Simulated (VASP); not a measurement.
# Li2TiMnO4 (P2/m) in VASP: electric field gradients with PBEsol+U

Aim: the electric field gradients of Li2TiMnO4 with PBEsol+U.

Program: VASP 6.6.1. These are calculated values, not measurements. Logs are shortened: lines on timing, memory, paths and dates and some standing lists are left out, and cuts for length are marked.

**1. The structure**

It takes space group P2/m (No. 10, monoclinic). The conventional cell has a = 5.220 Å, b = 3.008 Å, c = 5.363 Å, α = 90.00°, β = 110.79°, γ = 90.00°. Mn (site symmetry 2/m) has 6 O at 2.14 to 2.23 Å as nearest neighbours. Ti (site symmetry 2/m) is surrounded by 6 O at 1.94 to 2.02 Å. Around O (site symmetry m) lie 2 Ti at 2.02 Å and 3 Li at 2.14 to 2.24 Å and 1 Mn at 2.23 Å. Around O (site symmetry m) lie 1 Ti at 1.94 Å and 2 Li at 2.14 Å and 2 Mn at 2.14 Å. Li (site symmetry 2/m) has 6 O at 2.14 Å as nearest neighbours. Around Li (site symmetry 2/m) lie 6 O at 2.24 to 2.41 Å.

The cell comes from a database or a generator and needn't be the stable form of this composition.

**2. Electric field gradients, PBEsol+U, collinear spin, typed start**

The input, INCAR:

```
  PREC = Accurate
  ENCUT = 520
  EDIFF = 1E-8
  ISMEAR = -1
  SIGMA = 0.02
  LREAL = Auto
  LASPH = T
  NELM = 150
  ALGO = Normal
  ISIF = 2
  LWAVE = F
  LCHARG = F
  ISPIN = 2
  MAGMOM = -4.1 4.1 0 0 0 0 0 0 0 0 0 0 0 0 0 0
  LORBIT = 11
  LMAXMIX = 4
  LDAU = T
  LDAUTYPE = 2
  LDAUL = 2 -1 -1 -1
  LDAUU = 3.9 0 0 0
  LDAUJ = 0 0 0 0
  LDAUPRINT = 1
  GGA = PS
  LEFG = T
  NBANDS = 73
  KPAR = 4
```

The input, KPOINTS:

```
Automatic mesh
0
Gamma
  4 5 5
```

The input, POSCAR:

```
Li2TiMnO4
1.0
    0.0000000000     -6.0150935400      0.0000000000
   -5.2196915500      0.0000000000      0.0000000000
    1.9037757100      0.0000000000     -5.0136891200
Mn Ti O Li
2 2 8 4
Direct
    0.0000000000      0.5000000000      0.5000000000
    0.5000000000      0.5000000000      0.5000000000
    0.2500000000      0.5000000000      0.0000000000
    0.7500000000      0.5000000000      0.0000000000
    0.0000000000      0.2698821458      0.7798072473
    0.5000000000      0.2698821458      0.7798072473
    0.0000000000      0.7301178542      0.2201927527
    0.5000000000      0.7301178542      0.2201927527
    0.2500000000      0.2780794319      0.2240898344
    0.7500000000      0.2780794319      0.2240898344
    0.2500000000      0.7219205681      0.7759101656
    0.7500000000      0.7219205681      0.7759101656
    0.0000000000      0.0000000000      0.0000000000
    0.5000000000      0.0000000000      0.0000000000
    0.2500000000      0.0000000000      0.5000000000
    0.7500000000      0.0000000000      0.5000000000
```

Potentials or basis: VASP PAW PBE potentials, release 64 (Mn_pv, Ti_sv, O, Li_sv).

Launch:

```sh
$ cat potpaw_PBE.64/Mn_pv/POTCAR potpaw_PBE.64/Ti_sv/POTCAR potpaw_PBE.64/O/POTCAR potpaw_PBE.64/Li_sv/POTCAR > POTCAR
$ mpirun -np 4 vasp_std > vasp.out
```

OUTCAR:

```text
PREC = Accurate
   ENCUT = 520
   EDIFF = 1E-8
   ISMEAR = -1
   LREAL = Auto
   LASPH = T
   NELM = 150
   ISIF = 2
   ISPIN = 2
   LORBIT = 11
   GGA = PS

 ion  position               nearest neighbor table
   1  0.000  0.500  0.500-   9 2.14  10 2.14  11 2.14  12 2.14   5 2.23   7 2.23   2 3.01   2 3.01

   2  0.500  0.500  0.500-   9 2.14  10 2.14  11 2.14  12 2.14   6 2.23   8 2.23   1 3.01   1 3.01

   3  0.250  0.500  0.000-   9 1.94  11 1.94   7 2.02   8 2.02   5 2.02   6 2.02
   4  0.750  0.500  0.000-  10 1.94  12 1.94   7 2.02   8 2.02   5 2.02   6 2.02
   5  0.000  0.270  0.780-   3 2.02   4 2.02  13 2.14   1 2.23  15 2.24  16 2.24
   6  0.500  0.270  0.780-   3 2.02   4 2.02  14 2.14   2 2.23  15 2.24  16 2.24
   7  0.000  0.730  0.220-   3 2.02   4 2.02  13 2.14   1 2.23  15 2.24  16 2.24
   8  0.500  0.730  0.220-   3 2.02   4 2.02  14 2.14   2 2.23  15 2.24  16 2.24
   9  0.250  0.278  0.224-   3 1.94  13 2.14  14 2.14   2 2.14   1 2.14
  10  0.750  0.278  0.224-   4 1.94  13 2.14  14 2.14   2 2.14   1 2.14
  11  0.250  0.722  0.776-   3 1.94  13 2.14  14 2.14   2 2.14   1 2.14
  12  0.750  0.722  0.776-   4 1.94  13 2.14  14 2.14   2 2.14   1 2.14
  13  0.000  0.000  0.000-   5 2.14   7 2.14   9 2.14  10 2.14  11 2.14  12 2.14
  14  0.500  0.000  0.000-   6 2.14   8 2.14   9 2.14  10 2.14  11 2.14  12 2.14
  15  0.250  0.000  0.500-   5 2.24   6 2.24   7 2.24   8 2.24
  16  0.750  0.000  0.500-   5 2.24   6 2.24   7 2.24   8 2.24

  LATTYP: Found a simple monoclinic cell.
 ALAT       =     5.2196915500
 B/A-ratio  =     1.1523848646
 C/A-ratio  =     1.0274494817
 COS(beta)  =    -0.3549853777

  Lattice vectors:

 A1 = (  -5.2196915500,   0.0000000000,   0.0000000000)
 A2 = (   0.0000000000,   6.0150935400,   0.0000000000)
 A3 = (   1.9037757100,   0.0000000000,  -5.0136891200)

Analysis of symmetry for initial positions (statically):
=====================================================================
 Subroutine PRICEL returns following result:

  LATTYP: Found a simple monoclinic cell.
 ALAT       =     5.2196915500
 B/A-ratio  =     0.5761924323
 C/A-ratio  =     1.0274494817
 COS(beta)  =    -0.3549853777
[... 12 lines left out ...]
 Subroutine GETGRP returns: Found  4 space group operations
 (whereof  4 operations were pure point group operations)
 out of a pool of  4 trial point group operations.

The static configuration has the point symmetry C_2h.

Analysis of symmetry for dynamics (positions and initial velocities):
=====================================================================
 Subroutine PRICEL returns following result:

  LATTYP: Found a simple monoclinic cell.
 ALAT       =     5.2196915500
 B/A-ratio  =     0.5761924323
 C/A-ratio  =     1.0274494817
 COS(beta)  =    -0.3549853777
[... 12 lines left out ...]
 Subroutine GETGRP returns: Found  4 space group operations
 (whereof  4 operations were pure point group operations)
 out of a pool of  4 trial point group operations.

The dynamic configuration has the point symmetry C_2h.

Analysis of structural, dynamic, and magnetic symmetry:
=====================================================================
 Subroutine PRICEL returns following result:

  LATTYP: Found a simple monoclinic cell.
 ALAT       =     5.2196915500
 B/A-ratio  =     0.5761924323
 C/A-ratio  =     1.0274494817
 COS(beta)  =    -0.3549853777
[... 12 lines left out ...]
 Subroutine GETGRP returns: Found  4 space group operations
 (whereof  4 operations were pure point group operations)
 out of a pool of  4 trial point group operations.

The overall configuration has the point symmetry C_2h.

 Subroutine INISYM returns: Found  4 space group operations
 (whereof  4 operations are pure point group operations),
 and found     2 'primitive' translations

[... 213 lines left out ...]
  o =  0.9714  v = -0.1230 -0.9924 -0.0000 -0.0000  0.0000  0.0000  0.0000  0.0000  0.0000  0.0000      0.0000  0.0000  0.0000  0.0000  0.0000  0.0000  0.0000  0.0000  0.0000  0.0000
  o =  0.9804  v =  0.0000  0.0000  0.0539 -0.8293  0.5561  0.0000  0.0000  0.0000  0.0000  0.0000      0.0000  0.0000  0.0000  0.0000  0.0000  0.0000  0.0000  0.0000  0.0000  0.0000

 number of electron     110.0000049 magnetization       0.0000000

 Free energy of the ion-electron system (eV)
  ---------------------------------------------------
  ext. energy  EPLUGINS =         0.00000000
  ---------------------------------------------------
  free energy    TOTEN  =      -119.81380242 eV

  energy without entropy =     -119.81380242  energy(sigma->0) =     -119.81380242

 E-fermi :   5.5674     XC(G=0): -11.1776

 val. band max:        5.1076114355   @ k =   0.0000   0.0000   0.0000
 cond. band min:       5.9700809841   @ k =   0.0000   0.0000   0.0000
 fundamental gap:      0.8624695486
 Fermi energy:         5.5674487519

 spin component 1

 k-point     1 :       0.0000    0.0000    0.0000
  band No.  band energies     occupation
      1     -52.5388      1.00000
      2     -52.5064      1.00000
      3     -43.8998      1.00000
      4     -43.8255      1.00000
      5     -43.7591      1.00000
      6     -39.6721      1.00000
[... 3353 lines left out ...]
     66       9.6431      0.00000
     67       9.9296      0.00000

 [... further k-points ...]

 [bands above 67 left out]

------------------------ aborting loop because EDIFF is reached ----------------------------------------

  FORCE on cell =-STRESS in cart. coord.  units (eV):
  Direction    XX          YY          ZZ          XY          YZ          ZX
  --------------------------------------------------------------------------------------
  -------------------------------------------------------------------------------------
  Total       -3.3420638     -5.1400683     -4.4572063      0.0000000      0.0000000      0.0293803
  in kB      -34.0158004    -52.3160384    -45.3658118      0.0000000      0.0000000      0.2990352
  external PRESSURE =     -43.8992169 kB  Pullay stress =       0.0000000 kB

 VOLUME and BASIS-vectors are now :
 -----------------------------------------------------------------------------
  energy-cutoff  :      520.00
  volume of cell :      157.41
      direct lattice vectors                 reciprocal lattice vectors
     0.000000000 -6.015093540  0.000000000     0.000000000 -0.166248454  0.000000000
    -5.219691550  0.000000000  0.000000000    -0.191582202  0.000000000 -0.072746741
     1.903775710  0.000000000 -5.013689120     0.000000000  0.000000000 -0.199453930

 POSITION                                       TOTAL-FORCE (eV/Angst)
 -----------------------------------------------------------------------------------
     -1.65796      0.00000     -2.50684        -0.000000     -0.000000      0.000000
     -1.65796     -3.00755     -2.50684        -0.000000      0.000000      0.000000
     -2.60985     -1.50377      0.00000        -0.000000      0.000000      0.000000
     -2.60985     -4.51132      0.00000        -0.000000     -0.000000      0.000000
      0.07588      0.00000     -3.90971        -0.004291     -0.000000      0.099330
      0.07588     -3.00755     -3.90971        -0.004291     -0.000000      0.099330
[... 8 lines left out ...]
      0.95189     -1.50377     -2.50684        -0.000000     -0.000000      0.000000
      0.95189     -4.51132     -2.50684        -0.000000     -0.000000      0.000000
 -----------------------------------------------------------------------------------
    total drift:                                0.000000     -0.000000      0.000000

  FREE ENERGIE OF THE ION-ELECTRON SYSTEM (eV)
  ---------------------------------------------------
  free  energy   TOTEN  =      -119.8138024213 eV

  energy  without entropy=     -119.8138024212  energy(sigma->0) =     -119.81380242

 Electric field gradients (V/A^2)
---------------------------------------------------------------------
 ion       V_xx      V_yy      V_zz      V_xy      V_xz      V_yz
---------------------------------------------------------------------
   1      39.071   -12.711   -26.360     0.000    -4.859     0.000
   2      39.071   -12.711   -26.360     0.000    -4.859    -0.000
   3     -23.998    17.160     6.838    -0.000    43.636     0.000
   4     -23.998    17.160     6.838     0.000    43.636    -0.000
   5     -16.815    12.780     4.035     0.000    11.588    -0.000
   6     -16.815    12.780     4.035     0.000    11.588     0.000
[... 8 lines left out ...]
  15       0.722    -0.246    -0.476    -0.000     0.057     0.000
  16       0.722    -0.246    -0.476     0.000     0.057    -0.000
---------------------------------------------------------------------

 Electric field gradients after diagonalization (V/A^2)
 (convention: |V_zz| > |V_xx| > |V_yy|)
----------------------------------------------------------------------
 ion       V_xx      V_yy      V_zz     asymmetry (V_yy - V_xx)/ V_zz
----------------------------------------------------------------------
   1     -26.719   -12.711    39.430       0.355
   2     -26.719   -12.711    39.430       0.355
   3      37.699    17.160   -54.859       0.374
   4      37.699    17.160   -54.859       0.374
   5      12.780     9.197   -21.977       0.163
   6      12.780     9.197   -21.977       0.163
[... 8 lines left out ...]
  15      -0.478    -0.246     0.725       0.320
  16      -0.478    -0.246     0.725       0.320
----------------------------------------------------------------------

           NMR quadrupolar parameters

 Cq : quadrupolar parameter    Cq=e*Q*V_zz/h
 eta: asymmetry parameters     (V_yy - V_xx)/ V_zz
 Q  : nuclear electric quadrupole moment in mb (millibarn)
----------------------------------------------------------------------
 ion       Cq(MHz)       eta       Q (mb)
----------------------------------------------------------------------
   1       0.095       0.355       1.000
   2       0.095       0.355       1.000
   3      -0.133       0.374       1.000
   4      -0.133       0.374       1.000
   5      -0.053       0.163       1.000
   6      -0.053       0.163       1.000
[... 8 lines left out ...]
  15       0.002       0.320       1.000
  16       0.002       0.320       1.000
----------------------------------------------------------------------

 total charge

# of ion       s       p       d       tot
------------------------------------------
    1        0.222   6.217   4.985  11.424
    2        0.222   6.217   4.985  11.424
    3        2.220   6.292   1.754  10.265
    4        2.220   6.292   1.754  10.265
    5        1.554   3.456   0.000   5.010
    6        1.554   3.456   0.000   5.010
[... 8 lines left out ...]
   15        2.008   0.040   0.000   2.048
   16        2.008   0.040   0.000   2.048
--------------------------------------------------
tot         25.366  52.849  13.477  91.693

 magnetization (x)

# of ion       s       p       d       tot
------------------------------------------
    1       -0.026  -0.028  -4.474  -4.527
    2        0.026   0.028   4.474   4.527
    3        0.000   0.000   0.000   0.000
    4        0.000   0.000   0.000   0.000
    5       -0.004  -0.027   0.000  -0.031
    6        0.004   0.027   0.000   0.031
[... 8 lines left out ...]
   15        0.000   0.000   0.000   0.000
   16        0.000   0.000   0.000   0.000
--------------------------------------------------
tot          0.000   0.000   0.000   0.000
```

Wall time 6.6 min (4 MPI ranks of AMD EPYC 9R45 (Zen 5), shared host); peak memory 0.68 GiB.

Results:

| Quantity | Value |
| --- | --- |
| Free energy | -119.8138 eV |
| Largest force | 0.102 eV/Å |
| Band gap on the k mesh | 0.86 eV |
| Net moment | 0.00 μB per cell |
| Site moments | Mn -4.53, +4.53; Ti +0.00; O -0.03, +0.03, +0.00; Li +0.00, -0.00 μB |
| Valence electrons inside the program's atomic spheres | Mn 11.42; Ti 10.27; O 5.01; Li 2.07, 2.05 |

Forces in eV/Å, atoms in the order of the input:
```
Mn   0.000  0.000  0.000
Mn   0.000  0.000  0.000
Ti   0.000  0.000  0.000
Ti   0.000  0.000  0.000
O   -0.004  0.000  0.099
O   -0.004  0.000  0.099
O    0.004  0.000 -0.099
O    0.004  0.000 -0.099
O    0.025  0.000 -0.100
O    0.025  0.000 -0.100
O   -0.025  0.000  0.100
O   -0.025  0.000  0.100
Li   0.000  0.000  0.000
Li   0.000  0.000  0.000
Li   0.000  0.000  0.000
Li   0.000  0.000  0.000
```

Electric field gradients, principal values (V/Å²):
```
 atom      Vxx      Vyy      Vzz
 1 Mn  -12.711  -26.719   39.430
 2 Mn  -12.711  -26.719   39.430
 3 Ti   17.160   37.699  -54.859
 4 Ti   17.160   37.699  -54.859
  5 O    9.197   12.780  -21.977
  6 O    9.197   12.780  -21.977
  7 O    9.197   12.780  -21.977
  8 O    9.197   12.780  -21.977
  9 O   -0.612   -9.996   10.609
 10 O   -0.612   -9.996   10.609
 11 O   -0.612   -9.996   10.609
 12 O   -0.612   -9.996   10.609
13 Li    0.109    0.272   -0.382
14 Li    0.109    0.272   -0.382
15 Li   -0.246   -0.478    0.725
16 Li   -0.246   -0.478    0.725
```

Eigenvalues of the final occupation matrices:
```tsv
site	spin	trace	eigenvalues
site 1 d	1	0.26	0.02 0.02 0.03 0.08 0.10
site 1 d	2	4.75	0.93 0.93 0.94 0.97 0.98
site 2 d	1	4.75	0.93 0.93 0.94 0.97 0.98
site 2 d	2	0.26	0.02 0.02 0.03 0.08 0.10
```

Caveat: the cutoff is under 1.25 times the usual one of these potentials, so pressure, stress and relaxed cells hold a basis-set (Pulay) error; the PAW data sets were made with another functional, which shifts forces and pressure a little; an odd mesh through Γ misses points on the zone boundary, where band edges often lie. The state reached can hang on the start; a lower one may exist.
